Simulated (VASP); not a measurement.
# TeAs (Fm-3m) in VASP: single point with r2SCAN

Aim: the single point of TeAs with r2SCAN.

All numbers are computed with VASP 6.6.1; they aren't measurements. Logs are shortened: lines on timing, memory, paths and dates and some standing lists are left out, and cuts for length are marked.

## 1. The cell of the first run

The structure is cubic, space group Fm-3m (No. 225). Conventional cell: a = 5.935 Å, b = 5.935 Å, c = 5.935 Å, α = 90.00°, β = 90.00°, γ = 90.00°. Te (site symmetry m-3m) has 6 As at 2.97 Å within 3.9 Å. Within 3.9 Å of As (site symmetry m-3m) lie 6 Te at 2.97 Å.

## 2. Single point, r2SCAN

Input file POSCAR:

```
TeAs
1.0
    0.0000000000      2.9676670000      2.9676670000
    2.9676670000      0.0000000000      2.9676670000
    2.9676670000      2.9676670000      0.0000000000
Te As
1 1
Direct
    0.5000000000      0.5000000000      0.5000000000
    0.0000000000      0.0000000000      0.0000000000
```

Input file INCAR.step1:

```
SYSTEM = TeAs
ALGO     = Normal         ! electronic algorithm
EDIFF    = 1E-4           ! SCF threshold, eV
ENCUT    = 520            ! plane-wave cutoff, eV
GGA      = PE             ! functional
ISMEAR   = 0              ! smearing method
LASPH    = .True.         ! aspherical terms in the spheres
LCHARG   = .False.        ! write CHGCAR
LREAL    = .False.        ! projectors in reciprocal space
LWAVE    = .True.         ! write WAVECAR
NBANDS   = 12             ! bands
NELM     = 60             ! most SCF steps
PREC     = Accurate       ! precision mode
SIGMA    = 0.15           ! smearing width, eV
```

Input file INCAR.step2:

```
SYSTEM = TeAs
ALGO     = Normal         ! electronic algorithm
EDIFF    = 1E-7           ! SCF threshold, eV
ENCUT    = 520            ! plane-wave cutoff, eV
ISIF     = 2              ! what is computed and relaxed
ISMEAR   = 0              ! smearing method
ISTART   = 1            
LASPH    = .True.         ! aspherical terms in the spheres
LCHARG   = .True.         ! write CHGCAR
LELF     = .True.         ! ELF
LMIXTAU  = .True.       
LREAL    = .False.        ! projectors in reciprocal space
LVHAR    = .True.       
LWAVE    = .False.        ! write WAVECAR
METAGGA  = R2SCAN         ! meta-GGA
NBANDS   = 12             ! bands
NELM     = 60             ! most SCF steps
PREC     = Accurate       ! precision mode
SIGMA    = 0.15           ! smearing width, eV
```

Input file KPOINTS:

```
k-points
0
Gamma
  16 16 16
  0 0 0
```

Potentials or basis: VASP PAW PBE potentials, release 64 (Te, As).

On the command line:

```sh
$ cat potpaw_PBE.64/Te/POTCAR potpaw_PBE.64/As/POTCAR > POTCAR
$ cp INCAR.step1 INCAR
$ mpirun -np 1 vasp_std > vasp.out
$ cp INCAR.step2 INCAR
$ mpirun -np 1 vasp_std > vasp.out
```

OUTCAR:

```text
SYSTEM = TeAs
   EDIFF = 1E-7
   ENCUT = 520
   ISIF = 2
   ISMEAR = 0
   ISTART = 1
   LASPH = .True.
   LREAL = .False.
   METAGGA = R2SCAN
   NELM = 60
   PREC = Accurate

 ion  position               nearest neighbor table
   1  0.500  0.500  0.500-   2 2.97   2 2.97   2 2.97   2 2.97   2 2.97   2 2.97
   2  0.000  0.000  0.000-   1 2.97   1 2.97   1 2.97   1 2.97   1 2.97   1 2.97

  LATTYP: Found a face centered cubic cell.
 ALAT       =     5.9353340000

  Lattice vectors:

 A1 = (   0.0000000000,   2.9676670000,   2.9676670000)
 A2 = (   2.9676670000,   0.0000000000,   2.9676670000)
 A3 = (   2.9676670000,   2.9676670000,   0.0000000000)

Analysis of symmetry for initial positions (statically):
=====================================================================
 Subroutine PRICEL returns:
 Original cell was already a primitive cell.

 Routine SETGRP: Setting up the symmetry group for a
 face centered cubic supercell.

 Subroutine GETGRP returns: Found 48 space group operations
 (whereof 48 operations were pure point group operations)
 out of a pool of 48 trial point group operations.

The static configuration has the point symmetry O_h .

Analysis of symmetry for dynamics (positions and initial velocities):
=====================================================================
 Subroutine PRICEL returns:
 Original cell was already a primitive cell.

 Routine SETGRP: Setting up the symmetry group for a
 face centered cubic supercell.

 Subroutine GETGRP returns: Found 48 space group operations
 (whereof 48 operations were pure point group operations)
 out of a pool of 48 trial point group operations.

The dynamic configuration has the point symmetry O_h .

 Subroutine INISYM returns: Found 48 space group operations
 (whereof 48 operations are pure point group operations),
 and found     1 'primitive' translations

----------------------------------------------------------------------------------------

                                     Primitive cell

  volume of cell :      52.2728

  direct lattice vectors                    reciprocal lattice vectors
     0.000000000  2.967667000  2.967667000    -0.168482515  0.168482515  0.168482515
     2.967667000  0.000000000  2.967667000     0.168482515 -0.168482515  0.168482515
     2.967667000  2.967667000  0.000000000     0.168482515  0.168482515 -0.168482515

  length of vectors
     4.196914920  4.196914920  4.196914920     0.291820276  0.291820276  0.291820276

  position of ions in fractional coordinates (direct lattice)
     0.500000000  0.500000000  0.500000000
     0.000000000  0.000000000  0.000000000

  ion indices of the primitive-cell ions
   primitive index   ion index
[... 87 lines left out ...]
   EMIN   =  10.00;   EMAX   =-10.00  energy-range for DOS
   EFERMI =   0.00;   METHOD = LEGACY
   ISMEAR =     0;   SIGMA  =   0.15  broadening in eV -4-tet -1-fermi 0-gaus
   EFERMI_NEDOS =   21; number of points for ismear=-14 and -15
   IALGO  =     38    algorithm
   IMIX   =      4    mixing-type and parameters
     AMIX     =   0.40;   BMIX     =  1.00
     AMIX_MAG =   1.60;   BMIX_MAG =  1.00
  volume/ion in A,a.u.               =      26.14       176.38
  Fermi-wavevector in a.u.,A,eV,Ry     =   0.973749  1.840120 12.900881  0.948188
  Thomas-Fermi vector in A             =   2.104154
   LORBIT       =      0    0 simple, 1 ext, 2 COOP (PROOUT), +10 PAW based schemes
   METAGGA = R2SCAN    functional components
   LHFCALC =     F    Hartree Fock is set to
   AEXX    =    0.0000 exact exchange contribution
   IVDW    =     0    specifies the selected vdW correction
   LEPSILON=     F    determine dielectric tensor
   LRPA    =     F    only Hartree local field effects (RPA)
 non-spin polarized calculation
 Gauss-broadening in eV      SIGMA  =   0.15
  energy-cutoff  :      520.00
  volume of cell :       52.27
 maximum number of plane-waves:      1426
   NGX = 15   NGY = 15   NGZ = 15

 number of electron      11.0000000 magnetization

 Free energy of the ion-electron system (eV)
  ---------------------------------------------------
  ext. energy  EPLUGINS =         0.00000000
  ---------------------------------------------------
  free energy    TOTEN  =       -39.83309236 eV

  energy without entropy =      -39.82275279  energy(sigma->0) =      -39.82792258

 E-fermi :   6.2772     XC(G=0): -10.2528

 val. band max:        6.2640501445   @ k =  -0.3125   0.3750   0.1250
 cond. band min:       6.3253701040   @ k =   0.5000   0.1875   0.0625
 fundamental gap:      0.0613199594
 Fermi energy:         6.2771506732

 k-point     1 :       0.0000    0.0000    0.0000
  band No.  band energies     occupation
      1      -8.5659      2.00000
      2      -0.8491      2.00000
      3       3.4853      2.00000
      4       3.4853      2.00000
      5       3.4853      2.00000
      6       8.7226      0.00000
      7       8.7226      0.00000
      8       8.7226      0.00000
      9      11.6551      0.00000
     10      11.6551      0.00000
     11      11.6551      0.00000
     12      13.6329      0.00000
[... 331 lines left out ...]
 k-point    24 :      -0.0625    0.0625    0.0000
  band No.  band energies     occupation
      1      -8.4461      2.00000
      2      -1.2707      2.00000
      3       3.2810      2.00000
      4       3.6334      2.00000
      5       3.8280      2.00000
      6       7.9855      0.00000
      7       8.1076      0.00000
      8       8.8294      0.00000
      9      11.5002      0.00000
     10      11.7808      0.00000
     11      12.1148      0.00000
     12      13.9561      0.00000

 [... further k-points ...]

------------------------ aborting loop because EDIFF is reached ----------------------------------------

  FORCE on cell =-STRESS in cart. coord.  units (eV):
  Direction    XX          YY          ZZ          XY          YZ          ZX
  --------------------------------------------------------------------------------------
  -------------------------------------------------------------------------------------
  Total       -0.3827919     -0.3827919     -0.3827919      0.0000000     -0.0000000      0.0000000
  in kB      -11.7326950    -11.7326950    -11.7326950      0.0000000     -0.0000000      0.0000000
  external PRESSURE =     -11.7326950 kB  Pullay stress =       0.0000000 kB

 VOLUME and BASIS-vectors are now :
 -----------------------------------------------------------------------------
  energy-cutoff  :      520.00
  volume of cell :       52.27
      direct lattice vectors                 reciprocal lattice vectors
     0.000000000  2.967667000  2.967667000    -0.168482515  0.168482515  0.168482515
     2.967667000  0.000000000  2.967667000     0.168482515 -0.168482515  0.168482515
     2.967667000  2.967667000  0.000000000     0.168482515  0.168482515 -0.168482515

 POSITION                                       TOTAL-FORCE (eV/Angst)
 -----------------------------------------------------------------------------------
      2.96767      2.96767      2.96767        -0.000000      0.000000      0.000000
      0.00000      0.00000      0.00000         0.000000     -0.000000     -0.000000
 -----------------------------------------------------------------------------------
    total drift:                                0.000000     -0.000000     -0.000000

  FREE ENERGIE OF THE ION-ELECTRON SYSTEM (eV)
  ---------------------------------------------------
  free  energy   TOTEN  =       -39.8330923610 eV

  energy  without entropy=      -39.8227527932  energy(sigma->0) =      -39.82792258
```

OUTCAR.step1:

```text
SYSTEM = TeAs
   EDIFF = 1E-4
   ENCUT = 520
   GGA = PE
   ISMEAR = 0
   LASPH = .True.
   LREAL = .False.
[... 580 lines left out ...]
      2.96767      2.96767      2.96767         0.000000      0.000000     -0.000000
      0.00000      0.00000      0.00000         0.000000      0.000000      0.000000
 -----------------------------------------------------------------------------------
    total drift:                                0.000000     -0.000000     -0.000000

  FREE ENERGIE OF THE ION-ELECTRON SYSTEM (eV)
  ---------------------------------------------------
  free  energy   TOTEN  =        -7.6253894390 eV

  energy  without entropy=       -7.6142689196  energy(sigma->0) =       -7.61982918
```

OSZICAR.step1:

```text
N       E                     dE             d eps       ncg     rms          rms(c)
DAV:   1     0.293903000251E+02    0.29390E+02   -0.42015E+03  3480   0.723E+02
DAV:   2    -0.598843562063E+01   -0.35379E+02   -0.33636E+02  4784   0.113E+02
DAV:   3    -0.761841227733E+01   -0.16300E+01   -0.16154E+01  4368   0.238E+01
DAV:   4    -0.763410188187E+01   -0.15690E-01   -0.15686E-01  4124   0.287E+00
DAV:   5    -0.763436302179E+01   -0.26114E-03   -0.26114E-03  4308   0.385E-01    0.762E+00
DAV:   6    -0.762109453421E+01    0.13268E-01   -0.83887E-02  3916   0.104E+00    0.459E+00
DAV:   7    -0.762538381144E+01   -0.42893E-02   -0.18226E-02  4244   0.696E-01    0.991E-01
DAV:   8    -0.762537009765E+01    0.13714E-04   -0.31512E-03  3940   0.256E-01    0.185E-01
DAV:   9    -0.762538943904E+01   -0.19341E-04   -0.21841E-04  3776   0.963E-02
   1 F= -.76253894E+01 E0= -.76198292E+01  d E =-.111205E-01
```

It took 6.4 min on 1 thread of Intel Xeon 6975P-C, shared host; peak memory 0.26 GiB.

Results:

```
Free energy            : -39.8331 eV
Pressure               : -1.2 GPa
Band gap on the k mesh : zero (an odd number of electrons rules out a gap without spin polarisation)
```

Levels at points of the mesh, in eV from the Fermi level:
```
           k point  band 2  band 3  band 4  band 5  band 6  band 7  band 8  band 9
(0.00, 0.00, 0.00)   -7.13   -2.79   -2.79   -2.79    2.45    2.45    2.45    5.38
(0.50, 0.00, 0.00)  -11.81   -1.81   -1.81   -1.32   -1.32   -1.20   -0.39    8.93
(0.50, 0.50, 0.00)   -9.85   -6.72   -4.68   -4.68    2.55    4.27    4.27    6.02
```

Caveat: the PAW data sets were made with another functional, which shifts forces and pressure a little; spin-orbit coupling is left out, which moves the levels of the heavy elements.

The gap in the log of VASP goes by the Fermi energy; the results here count the filled bands.